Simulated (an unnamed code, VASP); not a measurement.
**TiS2: VASP beside the unnamed code**

Aim: how closely do two programs agree when they are given the same cell, functional and k mesh? The cell is taken from a series of runs on this material, whose earlier steps may have relaxed, scaled, displaced or heated it; both programs get it as it stands.

Program: the unnamed code. Level of theory: plane waves, with VASP 6.6.1 beside it; PBEsol. Results are calculated unless marked as measured.

## Step 1: The starting structure

The structure is trigonal, space group P-3m1 (No. 164). The conventional cell has a = 3.352 Å, b = 3.352 Å, c = 5.646 Å, α = 90.00°, β = 90.00°, γ = 120.00°. Nearest to Ti lie 6 S at 2.40 Å. Nearest to S lie 3 Ti at 2.40 Å. Farther neighbours and most contacts between anions are not listed.

## Step 2: VASP: relaxation of cell and atoms, PBEsol

The relaxed volume is the usual yardstick between codes: in a stiff, nearly cubic crystal its relative difference is about their pressure difference at one cell divided by the bulk modulus.

Lines of VASP's logs that name or quote its potential files are left out.

File INCAR:

```
SYSTEM = TiS2
PREC = Accurate
ENCUT = 500
EDIFF = 1E-07
NELM = 120
ISMEAR = 1
SIGMA = 0.15
LREAL = .FALSE.
ALGO = Normal
GGA = PS
NBANDS = 18
LASPH = .TRUE.
LORBIT = 11
LWAVE = .FALSE.
LCHARG = .FALSE.
ISIF = 3
IBRION = 2
NSW = 80
EDIFFG = -0.005
GGA_COMPAT = .FALSE.
NELMIN = 4
KPAR = 2
```

File POSCAR:

```
TiS2
1.0
    3.3517770000      0.0000000000      0.0000000000
   -1.6758890000      2.9027240000      0.0000000000
    0.0000000000      0.0000000000      5.6463190000
Ti S
1 2
Direct
    0.0000000000      0.0000000000      0.0000000000
    0.3333333333      0.6666666667      0.2522248566
    0.6666666667      0.3333333333      0.7477751434
```

File KPOINTS:

```
Automatic mesh
0
Gamma
15 15 8
0 0 0
```

PAW data sets: Ti_sv and S (PBE family, release 64).

On the command line:

```sh
$ mpirun -np 2 vasp_std
```

Numbers of over 12 decimals in the logs are rounded to 6 here.

The program printed:

```text
[banner, memory and clock lines left out]
running    2 mpi-ranks, on    1 nodes
 distrk:  each k-point on    1 cores,    2 groups
 distr:  one band on    1 cores,    1 groups

 POSCAR found type information on POSCAR TiS
 POSCAR found :  2 types and       3 ions
|                                                                             |
|               ----> ADVICE to this user running VASP <----                  |
|                                                                             |
|     You enforced a specific xc type in the INCAR file but a different       |
|     [... a line on the potential file left out ...]
|     I HOPE YOU KNOW WHAT YOU ARE DOING!                                     |
|                                                                             |

 LDA part: xc-table for (Slater+PW92), standard interpolation
 POSCAR, INCAR and KPOINTS ok, starting setup
 FFT: planning ... GRIDC
 FFT: planning ... GRID_SOFT
 FFT: planning ... GRID
 WAVECAR not read
 entering main loop
       N       E                     dE             d eps       ncg     rms          rms(c)
DAV:   1     0.204440628685E+03    0.20444E+03   -0.11509E+04  6912   0.132E+03
DAV:   2    -0.353186553175E+01   -0.20797E+03   -0.20235E+03  7300   0.346E+02
DAV:   3    -0.238909603373E+02   -0.20359E+02   -0.19835E+02  9950   0.102E+02
DAV:   4    -0.246490812457E+02   -0.75812E+00   -0.75687E+00  9192   0.187E+01
DAV:   5    -0.246751271814E+02   -0.26046E-01   -0.26038E-01 10066   0.318E+00    0.151E+01
DAV:   6    -0.221521905642E+02    0.25229E+01   -0.28159E+01  8186   0.465E+01    0.102E+01
DAV:   7    -0.214012066111E+02    0.75098E+00   -0.14713E+01  8524   0.292E+01    0.586E+00
DAV:   8    -0.211826005931E+02    0.21861E+00   -0.26557E+00  7918   0.138E+01    0.240E+00
DAV:   9    -0.211372090252E+02    0.45392E-01   -0.33234E-01  8298   0.476E+00    0.679E-01
DAV:  10    -0.211372216526E+02   -0.12627E-04   -0.19076E-02  8044   0.119E+00    0.317E-01
DAV:  11    -0.211384577549E+02   -0.12361E-02   -0.91891E-03  9674   0.730E-01    0.329E-01
DAV:  12    -0.211371978878E+02    0.12599E-02   -0.42359E-03  9118   0.486E-01    0.984E-02
DAV:  13    -0.211371737709E+02    0.24117E-04   -0.26151E-04  8446   0.125E-01    0.473E-02
DAV:  14    -0.211371595482E+02    0.14223E-04   -0.64293E-05  8584   0.475E-02    0.879E-03
DAV:  15    -0.211371594064E+02    0.14184E-06   -0.24811E-06  9988   0.104E-02    0.543E-03
DAV:  16    -0.211371592851E+02    0.12133E-06   -0.62835E-07  8004   0.464E-03    0.231E-03
DAV:  17    -0.211371593091E+02   -0.24015E-07   -0.11598E-07  4446   0.211E-03
   1 F= -.21137159E+02 E0= -.21137436E+02  d E =-.211372E+02
[...]
2 F= -.21137171E+02 E0= -.21137447E+02  d E =-.112468E-04
[...]
3 F= -.21137174E+02 E0= -.21137449E+02  d E =-.144706E-04
 curvature:  -1.00 expect dE=-0.133E-04 dE for cont linesearch -0.103E-07
 trial: gam= 0.89679 g(F)=  0.228E-07 g(S)=  0.133E-04 ort =-0.397E-06 (trialstep = 0.736E+00)
 search vector abs. value=  0.249E-04
 bond charge predicted
       N       E                     dE             d eps       ncg     rms          rms(c)
DAV:   1    -0.211372715519E+02   -0.97835E-04   -0.21925E-03  7236   0.527E-01    0.861E-02
DAV:   2    -0.211372528290E+02    0.18723E-04   -0.12303E-03  8072   0.321E-01    0.578E-02
DAV:   3    -0.211371823230E+02    0.70506E-04   -0.46930E-04  8160   0.156E-01    0.195E-02
DAV:   4    -0.211371765347E+02    0.57883E-05   -0.46884E-05  7260   0.591E-02    0.761E-03
DAV:   5    -0.211371777539E+02   -0.12192E-05   -0.30139E-06  8826   0.130E-02    0.459E-03
DAV:   6    -0.211371786662E+02   -0.91234E-06   -0.78473E-07 10194   0.433E-03    0.258E-03
DAV:   7    -0.211371792185E+02   -0.55224E-06   -0.34133E-07  7906   0.310E-03    0.756E-04
DAV:   8    -0.211371793434E+02   -0.12490E-06   -0.14792E-07  5914   0.163E-03    0.538E-04
DAV:   9    -0.211371794033E+02   -0.59926E-07   -0.21519E-08  3854   0.110E-03
   4 F= -.21137179E+02 E0= -.21137454E+02  d E =-.562366E-05
 trial-energy change:   -0.000006  1 .order   -0.000006   -0.000010   -0.000002
 step:   0.8893(harm=  0.8893)  dis= 0.00041  next Energy=   -21.137180 (dE=-0.576E-05)
 reached required accuracy - stopping structural energy minimisation
```

OUTCAR, selected parts (step 2):

```text
ion  position               nearest neighbor table
   1  0.000  0.000  0.000-   3 2.40   2 2.40   3 2.40   2 2.40   2 2.40   3 2.40
   2  0.333  0.667  0.252-   1 2.40   1 2.40   1 2.40
   3  0.667  0.333  0.748-   1 2.40   1 2.40   1 2.40

  LATTYP: Found a hexagonal cell.
 ALAT       =     3.3517770000
 C/A-ratio  =     1.6845747793

 Subroutine GETGRP returns: Found 12 space group operations
 (whereof 12 operations were pure point group operations)

The static configuration has the point symmetry D_3d.

 Found    192 irreducible k-points:

   k-points           NKPTS =    192   k-points in BZ     NKDIM =    192   number of bands    NBANDS=     18

   dimension x,y,z NGX =    24 NGY =   24 NGZ =   42
   dimension x,y,z NGXF=    48 NGYF=   48 NGZF=   84

   ENCUT  =  500.0 eV  36.75 Ry    6.06 a.u.   6.11  6.11 10.29*2*pi/ulx,y,z

   NELECT =      24.0000    total number of electrons

 k-points in reciprocal lattice and weights: Automatic mesh
   0.00000000  0.00000000  0.00000000       0.001
   0.06666667  0.00000000  0.00000000       0.003
   0.13333333  0.00000000  0.00000000       0.003
   0.20000000  0.00000000  0.00000000       0.003
   0.26666667  0.00000000  0.00000000       0.003
   0.33333333  0.00000000  0.00000000       0.003
   0.40000000  0.00000000  0.00000000       0.003
   0.46666667  0.00000000  0.00000000       0.003
   0.06666667  0.06666667  0.00000000       0.003
[...]
0.33333333  0.26666667  0.50000000       0.007
   0.33333333  0.33333333  0.50000000       0.001

 average (electrostatic) potential at core
       1 -75.4712       2 -85.3627       3 -85.3627

 E-fermi :   5.8238

 k-point     1 :       0.0000    0.0000    0.0000
  band No.  band energies     occupation
    ...
      6      -6.3139      2.00000
      7       0.2012      2.00000
      8       3.0908      2.00000
      9       3.0908      2.00000
     10       5.8478      0.73257
     11       6.0604     -0.04822
     12       6.0604     -0.04822
     13       6.3805     -0.00000
     14       6.3805     -0.00000
     15       6.6955     -0.00000
    ...

 k-point     2 :       0.0667    0.0000    0.0000
  band No.  band energies     occupation
    ...
      8       2.9738      2.00000
      9       3.1110      2.00000
     10       5.4928      2.00776
     11       5.7079      1.96541
     12       5.8560      0.64552
     13       6.5151     -0.00000
     14       6.7094     -0.00000
     15       6.8455     -0.00000
     16       9.3230      0.00000
     17       9.4374      0.00000
    ...

 k-point     3 :       0.1333    0.0000    0.0000
  band No.  band energies     occupation
    ...
      8       2.6884      2.00000
      9       3.1641      2.00000
     10       4.5678      2.00000
     11       5.2609      2.00000
     12       5.7655      1.60533
     13       6.4611     -0.00000
     14       7.0754     -0.00000
     15       7.1117     -0.00000
     16       9.1749      0.00000
     17       9.4065      0.00000
    ...

  Total        0.0091478      0.0091478     -0.0134886     -0.0000000      0.0000000      0.0000000
  in kB        0.2670795      0.2670795     -0.3938149     -0.0000000      0.0000000      0.0000000
  external PRESSURE =       0.0467813 kB  Pullay stress =       0.0000000 kB

  energy-cutoff  :      500.00
  volume of cell :       54.88
      direct lattice vectors                 reciprocal lattice vectors
     3.350097851  0.000000000  0.000000000     0.298498744  0.172338383  0.000000000
    -1.675049425  2.901269814  0.000000000    -0.000000000  0.344676664  0.000000000
     0.000000000 -0.000000000  5.645991916     0.000000000 -0.000000000  0.177116796

 POSITION                                       TOTAL-FORCE (eV/Angst)
 -----------------------------------------------------------------------------------
      0.00000      0.00000      0.00000        -0.000000     -0.000000      0.000000
     -0.00000      1.93418      1.42547         0.000000     -0.000000      0.002971
      1.67505      0.96709      4.22053        -0.000000      0.000000     -0.002971
 -----------------------------------------------------------------------------------
    total drift:                                0.000000      0.000000     -0.000000

  FREE ENERGIE OF THE ION-ELECTRON SYSTEM (eV)
  ---------------------------------------------------
  free  energy   TOTEN  =       -21.1371794033 eV

  energy  without entropy=      -21.1380028700  energy(sigma->0) =      -21.13745389

 reached required accuracy - stopping structural energy minimisation

 total charge
# of ion       s       p       d       tot
------------------------------------------
    1        2.195   6.207   1.849  10.252
    2        1.351   2.355   0.000   3.707
    3        1.351   2.355   0.000   3.707
--------------------------------------------------
tot          4.898  10.918   1.849  17.665

[... 3 further parts left out ...]
```

CONTCAR:

```
TiS2
   1.00000000000000
     3.3500978511156059    0.0000000002891667    0.0000000000000000
    -1.6750494250568908    2.9012698143096056    0.0000000000000000
     0.0000000000000000   -0.0000000000000000    5.6459919159328322
  Ti              S
     1     2
Direct
     0.0000000000000000    0.0000000000000000    0.0000000000000000
     0.3333333332999970    0.6666666667000030    0.2524738104805241
     0.6666666667000030    0.3333333332999970    0.7475261895194758
```

This run has no spin polarisation, so a moment on Ti, if there is one, isn't seen.

## Step 3: unnamed code: relaxation of cell and atoms, PBEsol

Unnamed-code runs on norm-conserving files, of PseudoDojo where its log says so.

The same cell, functional, mesh and smearing now go to the unnamed code, which takes its cutoff from its data sets.

File input.yaml:

```yaml
crystal:
  lattice:
    - [3.3517773876, 0.0, 0.0]
    - [-1.6758886938, 2.9027243655, 0.0]
    - [0.0, 0.0, 5.6463188381]
  atoms:
    - { symbol: Ti, position: [0.0, 0.0, 0.0] }
    - { symbol: S, position: [0.3333333333, 0.6666666667, 0.2522248612] }
    - { symbol: S, position: [0.6666666667, 0.3333333333, 0.7477751388] }
kpoints:
  mp_grid: { grid: [15, 15, 8] }
hamiltonian:
  xc: pbesol
  pseudopotentials: { kind: nc, accuracy: standard }
scf:
  occupations: { method: methfessel_paxton, width: 0.15 }
output:
  forces: true
  stress: true
  eigenvalues: true
relax:
  adjacent_minimum: "off"
  f_tol: 0.001
  max_steps: 60
  cell: { stress_tol: 0.01 }
```

On the command line:

```sh
$ dft run input.yaml --threads 4 --pin off --max-ram 7168MiB --backend cpu --events-out ev --progress --plain --runs-dir out
```

The program printed:

```text
Engine: dft, aarch64-unknown-linux-gnu
Pseudopotentials: kind: nc
Pseudopotential: Ti, nc, valence charge 12, recommended cutoff 1142.878222 eV (normal), Ti.nc.paw (PseudoDojo's, or run here from an input of PseudoDojo's; its table is named by hamiltonian.pseudopotentials.accuracy)
Pseudopotential: S, nc, valence charge 6, recommended cutoff 707.496042 eV (normal), S.nc.paw (PseudoDojo's, or run here from an input of PseudoDojo's; its table is named by hamiltonian.pseudopotentials.accuracy)
Functional definition: PBEsol
  exchange = pbesol_x
  correlation = pbesol_c
Crystal: 3 atoms, lattice volume = 54.935 Å³
Basis set: ecut = 1142.878222 eV, 4819 PW (Γ), exchange–correlation on 80×80×128 points (8 copies of the dense FFT grid, shifted against one another)
Bands: 16, of which v1, the nominal top of the filled ones, is band 12 counted from 1 (11 counted from 0)
Symmetry: 12 space group operations
Space group: P-3m1 (ITA 164), of the structure as read, at distance tolerance 3.8e-5 Å
k-points: 192 of 1800
Non-local potential: Ti, projectors of the file, l = 0: 2, l = 1: 2, l = 2: 2
Non-local potential: S, projectors of the file, l = 0: 2, l = 1: 2, l = 2: 2
Initial density: superposition of atomic densities (chi_scale 0.1, normalization cell, long waves kept (reshape's long-wave potential 0.06 eV rms))
Initial wavefunctions: pseudopotential atomic-orbital guess
Functional: x = pbesol(κ = 0.804, μ = 0.123457), c = pbesol(β = 0.046)
SCF iter   1: F=—  HF=-2219.256633 eV  |F-HF|=—  |Δ(HF+E_count)|=         —  Δρ=9.81e-2  dr2=1.57e1  ethr=3.10e-3  ⟨swp⟩=6.1  Hψ=17677  notcnv=0
preconditioner: auto → Kerker (q_TF=auto, 2.377 Å⁻¹)  [metal: Δε(μ)=0.016 eV  Ē_g=6.550 eV  σ=0.150 eV  W_gap=0.09  n_scr=10 (ndim 8)  ℏωp=20.0 eV  f_vac=0.000  D(μ)=1.41/eV (n_scr^D=2)]
SCF iter   2: F=—  HF=-2218.137774 eV  |F-HF|=—  |Δ(HF+E_count)|=    1.12e0  S|Δr|=    0.00e0  Δρ=6.68e-2  dr2=2.94e0  ethr=3.10e-3  ⟨swp⟩=4.2  Hψ=8836  notcnv=0
preconditioner: auto → none  [insulator: Δε(μ)=0.433 eV  Ē_g=7.908 eV  σ=0.150 eV  W_gap=1.06  n_scr=10 (ndim 8)  ℏωp=20.0 eV  f_vac=0.000  D(μ)=-0.01/eV (n_scr^D=0)  ε∞_Penn≈7.4]
SCF iter   3: F=—  HF=-2217.385691 eV  |F-HF|=—  |Δ(HF+E_count)|=   7.52e-1  S|Δr|=    0.00e0  Δρ=3.10e-2  dr2=5.91e-1  ethr=3.10e-3  ⟨swp⟩=3.3  Hψ=7627  notcnv=0
SCF iter   4: F=—  HF=-2217.294817 eV  |F-HF|=—  |Δ(HF+E_count)|=   9.09e-2  S|Δr|=    0.00e0  Δρ=9.98e-3  dr2=2.22e-2  ethr=2.46e-3  ⟨swp⟩=2.7  Hψ=4693  notcnv=0
SCF iter   5: F=—  HF=-2217.294347 eV  |F-HF|=—  |Δ(HF+E_count)|=   4.69e-4  S|Δr|=    0.00e0  Δρ=3.65e-3  dr2=9.45e-3  ethr=9.26e-5  ⟨swp⟩=2.4  Hψ=5692  notcnv=0
SCF iter   6: F=—  HF=-2217.292944 eV  |F-HF|=—  |Δ(HF+E_count)|=   1.40e-3  S|Δr|=    0.00e0  Δρ=9.76e-4  dr2=5.90e-4  ethr=3.94e-5  ⟨swp⟩=1.9  Hψ=3370  notcnv=0
SCF iter   7: F=—  HF=-2217.292852 eV  |F-HF|=—  |Δ(HF+E_count)|=   9.19e-5  S|Δr|=    0.00e0  Δρ=9.45e-5  dr2=5.46e-6  ethr=2.46e-6  ⟨swp⟩=2.7  Hψ=5489  notcnv=0
SCF iter   8: F=—  HF=-2217.292936 eV  |F-HF|=—  |Δ(HF+E_count)|=   8.42e-5  S|Δr|=    0.00e0  Δρ=2.56e-5  dr2=2.76e-7  ethr=2.28e-8  ⟨swp⟩=2.1  Hψ=4877  notcnv=0
SCF iter   9: F=-2217.292936 eV  HF=-2217.292936 eV  |F-HF|=2.36e-8  |Δ(HF+E_count)|=   2.10e-8  S|Δr|=    0.00e0  Δρ=4.75e-6  dr2=2.58e-8  ethr=4.17e-10  ⟨swp⟩=7.7  Hψ=16428  notcnv=0
SCF 1 converged in 9 iterations: F = -2217.292936 eV  dr2 = 2.58e-8
relax step   1: F+E_penalty+E_count = -2217.29293627 eV  Δ(F+E_penalty+E_count) = +0.000e0 eV  max|allowed force component| = 2.951e-3 eV/Å  Δτ_max = 0.0000 Å  P = -0.017 GPa  Ω = 54.935 Å³  (9 SCF iters, dr2 threshold 1.00e-7 eV, accepted)
[...]
relax step   2: F+E_penalty+E_count = -2217.29294189 eV  Δ(F+E_penalty+E_count) = -5.619e-6 eV  max|allowed force component| = 1.157e-3 eV/Å  Δτ_max = 0.0003 Å  P = -0.007 GPa  Ω = 54.918 Å³  energy of the carried Pulay correction = +6.528e-7 eV  (5 SCF iters, dr2 threshold 6.56e-9 eV, accepted)
[...]
relax step   3: F+E_penalty+E_count = -2217.29294456 eV  Δ(F+E_penalty+E_count) = -2.663e-6 eV  max|allowed force component| = 7.940e-5 eV/Å  Δτ_max = 0.0008 Å  P = +0.000 GPa  Ω = 54.887 Å³  energy of the carried Pulay correction = +1.916e-6 eV  (7 SCF iters, dr2 threshold 8.37e-11 eV, accepted)
[...]
relax step   4: F+E_penalty+E_count = -2217.29294266 eV  Δ(F+E_penalty+E_count) = +1.897e-6 eV  max|allowed force component| = 7.935e-5 eV/Å  Δτ_max = 0.0000 Å  P = +0.000 GPa  Ω = 54.887 Å³  stress off target by 6.59e-4 GPa  SCF on the basis re-selected at this cell (its energy is not comparable with the rows above)  (7 SCF iters)
basis re-selected at this cell: Δ(F+E_penalty+E_count) = +1.897e-6 eV, ΔP = -0.000 GPa vs the last step (what re-selecting the basis moved, of the pressure what is left beyond the Pulay correction that the steps carried, after the strain that the cell walked since its last selection, with what the two solves' SCF thresholds leave and, on support functions, any second-order correction that the steps lacked; it is no m [...]
SCF converged after 7 iterations
Stability not checked: this state was not tested for a lower state beside it, because cold or Methfessel-Paxton smearing, or corrected tetrahedra, fill the levels in a way that the test cannot read (fill_not_monotonic; see scf.lower_state_search)
Free energy (F): -2217.292943 eV
Harris-Foulkes:  -2217.292943 eV  (|F-HF|=4.55e-13)
Internal energy: -2217.293756 eV  (E = F + TS)
E sigma→0 (E₀):  -2217.293146 eV
Entropy (-TS):   0.000814 eV (0.271 meV/atom)
Fermi energy:    8.330692 eV
--- Per-component energies (eV) ---
  E_band       = -200.993695
  E_kinetic    = 841.453124
  E_local      = -1962.598814  (includes V_loc(G=0)·N_el)
  E_nonlocal   = 99.779595
  E_hartree    = 624.638650
  E_xc         = -406.744092
  E_vxc        = -428.904889  (∫ρ·V_xc dr)
  E_ewald      = -1413.822219
  E_smearing   = 0.000814  (= −TS)
  E_closure    = -0.000000  (closes the sum)
  Σ components = -2217.292943   (vs F -2217.292943, Δ=0.00e0)
--- Forces (eV/Å), atoms counted from 1 ---
  atom   1  Ti    -0.00000000     0.00000000     0.00000000
  atom   2  S     -0.00000000    -0.00000000     0.00007935
  atom   3  S      0.00000000     0.00000000    -0.00007935
  max |Σ_I F_I| component: 1.36e-20 eV/Å
--- Stress (GPa, compression-positive) ---
        0.000210      -0.000000      -0.000000
       -0.000000       0.000210      -0.000000
       -0.000000      -0.000000       0.000659
  P = ⅓ Tr σ = 0.0004 GPa (0.004 kbar)
--- Band table (eV; the first three rows and the last of 192) ---
  k-point 0: bands = [... 8 lower, 5.5791, 8.3566, 8.5508, 8.5508, 8.8857, 8.8857, 9.2103, 11.9736]
  k-point 1: bands = [... 8 lower, 5.5860, 7.9020, 8.5200, 8.5200, 8.8831, 8.8831, 9.4582, 12.0243]
  k-point 2: bands = [... 8 lower, 5.6030, 7.0731, 8.4485, 8.4485, 8.8758, 8.8758, 9.7363, 12.1471]
  k-point 191: bands = [... 8 lower, 4.4007, 5.1439, 6.0876, 6.0876, 9.6515, 9.8847, 9.8847, 12.2410]
--- Relaxed structure (3 steps of the walk, 3 accepted, 1 SCFs on fresh bases) ---
  F+E_penalty+E_count = -2217.29294266 eV   max|allowed force component| = 7.935e-5 eV/Å   (the final SCF, on the basis selected at the relaxed cell)
  cell:  # Å, volume = 54.8867 Å³
    - [3.352125, 0, -2.4213960278966383e-19]
    - [-1.676062, 2.903025, 1.2106980139483387e-19]
    - [-4.079022090600019e-19, 0, 5.640223]
  atoms:
    - { symbol: Ti, position: [0, 0, 0] }
    - { symbol: S, position: [0.333333, 0.666667, 0.252413] }
    - { symbol: S, position: [0.666667, 0.333333, 0.747587] }
```

The job ended after 68 s (4 threads of Arm Neoverse N1, shared host; peak memory 0.87 GiB).

## Step 4: Differences

Known differences besides the potentials themselves: the cutoff is 1142.88 eV in the unnamed code and 500 eV in VASP; the unnamed code adds a Pulay correction to the stress that steers its cell, VASP none. Total energies have different zeros and are not compared.

Compared:

```tsv
quantity	unnamed code	VASP	difference
volume (Å³)	54.89	54.88	+0.02 %
edge a after relaxation, in the typed setting (Å)	3.352	3.350	+0.06 %
edge c after relaxation, in the typed setting (Å)	5.640	5.646	-0.10 %
```

(Part 1 of 2 ends here.)

[Lines on the potential files, build, host, timing and source positions are cut from VASP's logs without a mark.]

[Logs are printed without paths, hosts, clocks, repeated set-up lines and the standing remarks that a program may print on its own settings, such as how far it seeks lower states.]

[Hosts, paths, dates, database ids (printed as entryN), source tags and the programs' standing remarks are cut or masked in the printed files.]

[VASP runs that did not converge can be left out without a line of their own.]
